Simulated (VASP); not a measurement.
# Ni3B4W4 in VASP: work function with PBE

Aim: the work function of Ni3B4W4 with PBE.

Program: VASP 6.6.1. These are calculated values, not measurements. Logs are shortened: lines on timing, memory, paths and dates and some standing lists are left out, and cuts for length are marked.

**1. The cell of the first run**

The cell holds a slab with vacuum, 11 atoms: a = 3.192 Å, b = 4.494 Å, c = 22.648 Å, α = 90.00°, β = 90.00°, γ = 110.80°.

**2. Work function, PBE, collinear spin, ferromagnetic start (the (0 1 1) slab of NiB2W2, cut from the database cell, not relaxed)**

Contents of INCAR:

```
  PREC = Accurate
  ENCUT = 520
  EDIFF = 1E-6
  ISMEAR = 0
  SIGMA = 0.05
  LREAL = F
  LASPH = T
  NELM = 150
  ALGO = Fast
  ISIF = 2
  LWAVE = F
  LCHARG = T
  ISPIN = 2
  MAGMOM = 1 1 1 0 0 0 0 0 0 0 0
  LORBIT = 11
  LMAXMIX = 4
  LDIPOL = T
  IDIPOL = 3
  DIPOL = 0.5 0.5 0.500
  GGA = PE
  LELF = T
  LVHAR = T
  LVACPOTAV = T
```

Contents of KPOINTS:

```
Automatic mesh
0
Gamma
  7 7 1
```

Contents of POSCAR:

```
Ni3B4W4
1.0
    3.1921725600      0.0000000000      0.0000000000
   -1.5960862800      4.2015144066      0.0000000000
    0.0000000000      0.0000000000     22.6479507824
Ni B W
3 4 4
Direct
    0.7071480456      0.4142960913      0.3311557885
    0.4142960913      0.8285921826      0.5000000000
    0.1214441369      0.2428882738      0.6688442115
    0.1204073526      0.2408147052      0.3811662587
    0.0010367843      0.0020735687      0.4499895298
    0.8275553982      0.6551107964      0.5500104702
    0.7081848300      0.4163696600      0.6188337413
    0.4188750369      0.8377500738      0.3817093849
    0.7025691000      0.4051382000      0.4494464036
    0.1260230826      0.2520461651      0.5505535964
    0.4097171456      0.8194342913      0.6182906151
```

Potentials or basis: VASP PAW PBE potentials, release 64 (Ni, B, W_sv).

Run with:

```bash
cat potpaw_PBE.64/Ni/POTCAR potpaw_PBE.64/B/POTCAR potpaw_PBE.64/W_sv/POTCAR > POTCAR
mpirun -np 1 vasp_std > vasp.out
```

OUTCAR:

```text
PREC = Accurate
   ENCUT = 520
   EDIFF = 1E-6
   ISMEAR = 0
   LREAL = F
   LASPH = T
   NELM = 150
   ISIF = 2
   ISPIN = 2
   LORBIT = 11
   GGA = PE

 ion  position               nearest neighbor table
   1  0.707  0.414  0.331-   4 2.09   4 2.09   8 2.65   8 2.65   8 2.68   9 2.68
   2  0.414  0.829  0.500-   5 2.09   5 2.09   6 2.09   6 2.09  10 2.65  10 2.65   9 2.65   9 2.65
                             9 2.68  10 2.68   8 2.68  11 2.68
   3  0.121  0.243  0.669-   7 2.09   7 2.09  11 2.65  11 2.65  11 2.68  10 2.68
   4  0.120  0.241  0.381-   5 1.85   1 2.09   1 2.09   9 2.33   9 2.33   8 2.33   8 2.33   8 2.51

   5  0.001  0.002  0.450-   4 1.85   2 2.09   2 2.09   8 2.33   8 2.33   9 2.33   9 2.33   9 2.51
                            10 2.51
   6  0.828  0.655  0.550-   7 1.85   2 2.09   2 2.09  11 2.33  11 2.33  10 2.33  10 2.33  10 2.51
                             9 2.51
   7  0.708  0.416  0.619-   6 1.85   3 2.09   3 2.09  10 2.33  10 2.33  11 2.33  11 2.33  11 2.51

   8  0.419  0.838  0.382-   5 2.33   5 2.33   4 2.33   4 2.33   4 2.51   1 2.65   1 2.65   1 2.68
                             2 2.68   9 2.83   9 2.86   9 2.86
   9  0.703  0.405  0.449-   4 2.33   4 2.33   5 2.33   5 2.33   5 2.51   6 2.51   2 2.65   2 2.65
                             2 2.68   1 2.68   8 2.83   8 2.86   8 2.86  10 2.86  10 2.86
  10  0.126  0.252  0.551-   7 2.33   7 2.33   6 2.33   6 2.33   6 2.51   5 2.51   2 2.65   2 2.65
                             2 2.68   3 2.68  11 2.83  11 2.86   9 2.86  11 2.86   9 2.86
  11  0.410  0.819  0.618-   6 2.33   6 2.33   7 2.33   7 2.33   7 2.51   3 2.65   3 2.65   3 2.68
                             2 2.68  10 2.83  10 2.86  10 2.86

  LATTYP: Found a base centered orthorhombic cell.
 ALAT       =     3.1921725600
 B/A-ratio  =     2.6323855165
 C/A-ratio  =     7.0948391281

  Lattice vectors:

 A1 = (   1.5960862800,  -4.2015144066,   0.0000000000)
 A2 = (   1.5960862800,   4.2015144066,   0.0000000000)
 A3 = (   0.0000000000,   0.0000000000,  22.6479507824)

Analysis of symmetry for initial positions (statically):
=====================================================================
 Subroutine PRICEL returns:
 Original cell was already a primitive cell.

 Routine SETGRP: Setting up the symmetry group for a
 base centered orthorhombic supercell.

 Subroutine GETGRP returns: Found  4 space group operations
 (whereof  2 operations were pure point group operations)
 out of a pool of  8 trial point group operations.

The static configuration has the point symmetry C_1h.
 The point group associated with its full space group is C_2h.

Analysis of symmetry for dynamics (positions and initial velocities):
=====================================================================
 Subroutine PRICEL returns:
 Original cell was already a primitive cell.

 Routine SETGRP: Setting up the symmetry group for a
 base centered orthorhombic supercell.

 Subroutine GETGRP returns: Found  4 space group operations
 (whereof  2 operations were pure point group operations)
 out of a pool of  8 trial point group operations.

The dynamic configuration has the point symmetry C_1h.
 The point group associated with its full space group is C_2h.

Analysis of structural, dynamic, and magnetic symmetry:
=====================================================================
 Subroutine PRICEL returns:
 Original cell was already a primitive cell.

 Routine SETGRP: Setting up the symmetry group for a
 base centered orthorhombic supercell.

 Subroutine GETGRP returns: Found  4 space group operations
 (whereof  2 operations were pure point group operations)
 out of a pool of  8 trial point group operations.

The overall configuration has the point symmetry C_1h.
 The point group associated with its full space group is C_2h.

 Subroutine INISYM returns: Found  4 space group operations
 (whereof  2 operations are pure point group operations),
 and found     1 'primitive' translations

----------------------------------------------------------------------------------------

                                     Primitive cell

  volume of cell :     303.7534

  direct lattice vectors                    reciprocal lattice vectors
     3.192172560  0.000000000  0.000000000     0.313266273  0.119004709  0.000000000
    -1.596086280  4.201514407  0.000000000     0.000000000  0.238009418  0.000000000
     0.000000000  0.000000000 22.647950782     0.000000000  0.000000000  0.044154105

  length of vectors
     3.192172560  4.494464898 22.647950782     0.335108756  0.238009418  0.044154105

  position of ions in fractional coordinates (direct lattice)
     0.707148046  0.414296091  0.331155788
     0.414296091  0.828592183  0.500000000
     0.121444137  0.242888274  0.668844212
     0.120407353  0.240814705  0.381166259
     0.001036784  0.002073569  0.449989530
     0.827555398  0.655110796  0.550010470
     0.708184830  0.416369660  0.618833741
     0.418875037  0.837750074  0.381709385
     0.702569100  0.405138200  0.449446404
     0.126023083  0.252046165  0.550553596
     0.409717146  0.819434291  0.618290615

  ion indices of the primitive-cell ions
   primitive index   ion index
                 1           1
                 2           2
[... 55 lines left out ...]
   number of dos      NEDOS =    301   number of ions     NIONS =     11
   total plane-waves  NPLWV = 145152
   dimension x,y,z NGX =    24 NGY =   36 NGZ =  168
   dimension x,y,z NGXF=    48 NGYF=   72 NGZF=  336
   ions per type =               3   4   4
   NGX,Y,Z   is equivalent  to a cutoff of  12.50, 13.32, 12.33 a.u.
   NGXF,Y,Z  is equivalent  to a cutoff of  25.00, 26.63, 24.66 a.u.
 SYSTEM =  unknown system
   PREC   = accura    normal or accurate (medium, high low for compatibility)
   ISTART =      0    job   : 0-new  1-cont  2-samecut
   ICHARG =      2    charge: 1-file 2-atom 10-const
   ISPIN  =      2    spin polarized calculation?
   LNONCOLLINEAR =      F non collinear calculations
   LSORBIT =      F    spin-orbit coupling
   LASPH  =      T    aspherical Exc in radial PAW
   ENCUT  =  520.0 eV  38.22 Ry    6.18 a.u.   5.94  8.36 42.11*2*pi/ulx,y,z
   NELM   =    150;   NELMIN=  2; NELMDL= -5     # of ELM steps
   EDIFF  = 0.1E-05   stopping-criterion for ELM
   LREAL  =      F    real-space projection
   EDIFFG = 0.1E-04   stopping-criterion for IOM
   NSW    =      0    number of steps for IOM
   IBRION =     -1    ionic relax: 0-MD 1-quasi-New 2-CG
   NFREE  =      0    steps in history (QN), initial steepest desc. (CG)
   ISIF   =      2    stress and relaxation
   ISYM   =      2    0-nonsym 1-usesym 2-fastsym
   POTIM  = 0.5000    time-step for ionic-motion
   TEBEG  =    0.0;   TEEND  =   0.0 temperature during run
   PSTRESS=    0.0 pullay stress
   NELECT =      98.0000    total number of electrons
   NUPDOWN=      -1.0000    fix difference up-down
   EMIN   =  10.00;   EMAX   =-10.00  energy-range for DOS
   EFERMI =   0.00;   METHOD = LEGACY
   ISMEAR =     0;   SIGMA  =   0.05  broadening in eV -4-tet -1-fermi 0-gaus
   EFERMI_NEDOS =   21; number of points for ismear=-14 and -15
   IALGO  =     68    algorithm
   IMIX   =      4    mixing-type and parameters
     AMIX     =   0.40;   BMIX     =  1.00
     AMIX_MAG =   1.60;   BMIX_MAG =  1.00
  volume/ion in A,a.u.               =      27.61       186.35
  Fermi-wavevector in a.u.,A,eV,Ry     =   1.122819  2.121821 17.153176  1.260723
  Thomas-Fermi vector in A             =   2.259482
   LORBIT       =     11    0 simple, 1 ext, 2 COOP (PROOUT), +10 PAW based schemes
   GGA     = PE    functional components
   LHFCALC =     F    Hartree Fock is set to
   AEXX    =    0.0000 exact exchange contribution
   IVDW    =     0    specifies the selected vdW correction
   LEPSILON=     F    determine dielectric tensor
   LRPA    =     F    only Hartree local field effects (RPA)
 spin polarized calculation
 RMM-DIIS sequential band-by-band and
 Gauss-broadening in eV      SIGMA  =   0.05
  energy-cutoff  :      520.00
  volume of cell :      303.75
 maximum number of plane-waves:      8224
   NGX = 11   NGY = 17   NGZ = 85

 number of electron      97.9999994 magnetization       0.0000086

 number of electron      97.9999994 magnetization      -0.0003413

 dipolmoment           0.000000      0.000000      0.000003 electrons x Angstroem

 Free energy of the ion-electron system (eV)
  ---------------------------------------------------
  ext. energy  EPLUGINS =         0.00000000
  ---------------------------------------------------
  free energy    TOTEN  =       -94.46829903 eV

  energy without entropy =      -94.45535221  energy(sigma->0) =      -94.46182562

 E-fermi :   1.3297     XC(G=0):  -6.1242

 val. band max:        1.3253636054   @ k =   0.1429   0.4286   0.0000
 cond. band min:       1.3373788139   @ k =   0.1429   0.0000   0.0000
 fundamental gap:      0.0120152085
 Fermi energy:         1.3296589591

 spin component 1

 k-point     1 :       0.0000    0.0000    0.0000
  band No.  band energies     occupation
      1     -72.9879      1.00000
      2     -72.9589      1.00000
      3     -72.8978      1.00000
      4     -72.8928      1.00000
      5     -37.4459      1.00000
      6     -37.4201      1.00000
[... 997 lines left out ...]
     59       3.6861      0.00000
     60       4.3129      0.00000
 Fermi energy:         1.3296589591

 spin component 2

 k-point     1 :       0.0000    0.0000    0.0000
  band No.  band energies     occupation
      1     -72.9879      1.00000
      2     -72.9589      1.00000
      3     -72.8978      1.00000
      4     -72.8928      1.00000
      5     -37.4459      1.00000
      6     -37.4201      1.00000
[... 997 lines left out ...]
     59       3.6861      0.00000
     60       4.2888      0.00000

------------------------ aborting loop because EDIFF is reached ----------------------------------------

  FORCE on cell =-STRESS in cart. coord.  units (eV):
  Direction    XX          YY          ZZ          XY          YZ          ZX
  --------------------------------------------------------------------------------------
  -------------------------------------------------------------------------------------
  Total       -7.0228025     -3.2649062     -0.8787304      0.0000000      0.8939970      0.0000000
  in kB      -37.0424676    -17.2210710     -4.6349506      0.0000000      4.7154757      0.0000000
  external PRESSURE =     -19.6328297 kB  Pullay stress =       0.0000000 kB

 VOLUME and BASIS-vectors are now :
 -----------------------------------------------------------------------------
  energy-cutoff  :      520.00
  volume of cell :      303.75
      direct lattice vectors                 reciprocal lattice vectors
     3.192172560  0.000000000  0.000000000     0.313266273  0.119004709  0.000000000
    -1.596086280  4.201514407  0.000000000     0.000000000  0.238009418  0.000000000
     0.000000000  0.000000000 22.647950782     0.000000000  0.000000000  0.044154105

 POSITION                                       TOTAL-FORCE (eV/Angst)
 -----------------------------------------------------------------------------------
      1.59609      1.74067      7.50000        -0.000000      0.029228      0.334033
      0.00000      3.48134     11.32398         0.000000      0.000000      0.000000
      0.00000      1.02050     15.14795         0.000000     -0.029228     -0.334033
     -0.00000      1.01179      8.63263        -0.000000     -0.031456     -0.386827
     -0.00000      0.00871     10.19134        -0.000000     -0.013827     -0.432188
      1.59609      2.75246     12.45661         0.000000      0.013827      0.432188
      1.59609      1.74938     14.01532         0.000000      0.031456      0.386827
     -0.00000      3.51982      8.64494         0.000000     -0.392151      0.343048
      1.59609      1.70219     10.17904        -0.000000      0.515379     -0.210005
      0.00000      1.05898     12.46891         0.000000     -0.515379      0.210005
     -0.00000      3.44286     14.00302         0.000000      0.392151     -0.343048
 -----------------------------------------------------------------------------------
    total drift:                               -0.000009      0.000080      0.000466

  FREE ENERGIE OF THE ION-ELECTRON SYSTEM (eV)
  ---------------------------------------------------
  free  energy   TOTEN  =       -94.4682990307 eV

  energy  without entropy=      -94.4553522100  energy(sigma->0) =      -94.46182562

 vacuum level on the upper side and lower side of the slab         6.013         6.013

 total charge

# of ion       s       p       d       tot
------------------------------------------
    1        0.463   0.404   8.408   9.275
    2        0.543   0.795   8.461   9.799
    3        0.463   0.404   8.408   9.275
    4        0.683   1.179   0.000   1.862
    5        0.675   1.198   0.000   1.873
    6        0.675   1.198   0.000   1.873
    7        0.683   1.179   0.000   1.862
    8        2.343   6.302   3.329  11.974
    9        2.341   6.360   3.391  12.091
   10        2.341   6.360   3.391  12.091
   11        2.343   6.302   3.329  11.974
--------------------------------------------------
tot         13.551  31.682  38.715  83.948

 magnetization (x)

# of ion       s       p       d       tot
------------------------------------------
    1       -0.000  -0.000  -0.000  -0.000
    2       -0.000  -0.000  -0.000  -0.000
    3       -0.000  -0.000  -0.000  -0.000
    4       -0.000  -0.000   0.000  -0.000
    5       -0.000  -0.000   0.000  -0.000
    6       -0.000  -0.000   0.000  -0.000
    7       -0.000  -0.000   0.000  -0.000
    8       -0.000  -0.000  -0.000  -0.000
    9       -0.000  -0.000  -0.000  -0.000
   10       -0.000  -0.000  -0.000  -0.000
   11       -0.000  -0.000  -0.000  -0.000
--------------------------------------------------
tot         -0.000  -0.000  -0.000  -0.000
```

Run time: 29 min. Hardware: 1 thread of AMD EPYC 7R13 (Zen 3), shared host; peak memory 0.72 GiB.

Results:

```yaml
Free_energy: -94.4683 eV
Largest_force: 0.557 eV/Å
Band_gap_on_the_k_mesh: none (metal or under the smearing width)
Net_moment: 0.00 μB per cell
Valence_electrons_inside_the_program's_atomic_spheres: Ni 9.28, 9.80; B 1.86, 1.87; W 11.97, 12.09
Work_function_of_the_upper_face: 4.68 eV
Work_function_of_the_lower_face: 4.68 eV
```

Forces in eV/Å, atoms in the order of the input:
```
Ni   0.000  0.029  0.334
Ni   0.000  0.000  0.000
Ni   0.000 -0.029 -0.334
B    0.000 -0.031 -0.387
B    0.000 -0.014 -0.432
B    0.000  0.014  0.432
B    0.000  0.031  0.387
W    0.000 -0.392  0.343
W    0.000  0.515 -0.210
W    0.000 -0.515  0.210
W    0.000  0.392 -0.343
```

The run has no spin-orbit coupling, so splittings on W are missing.
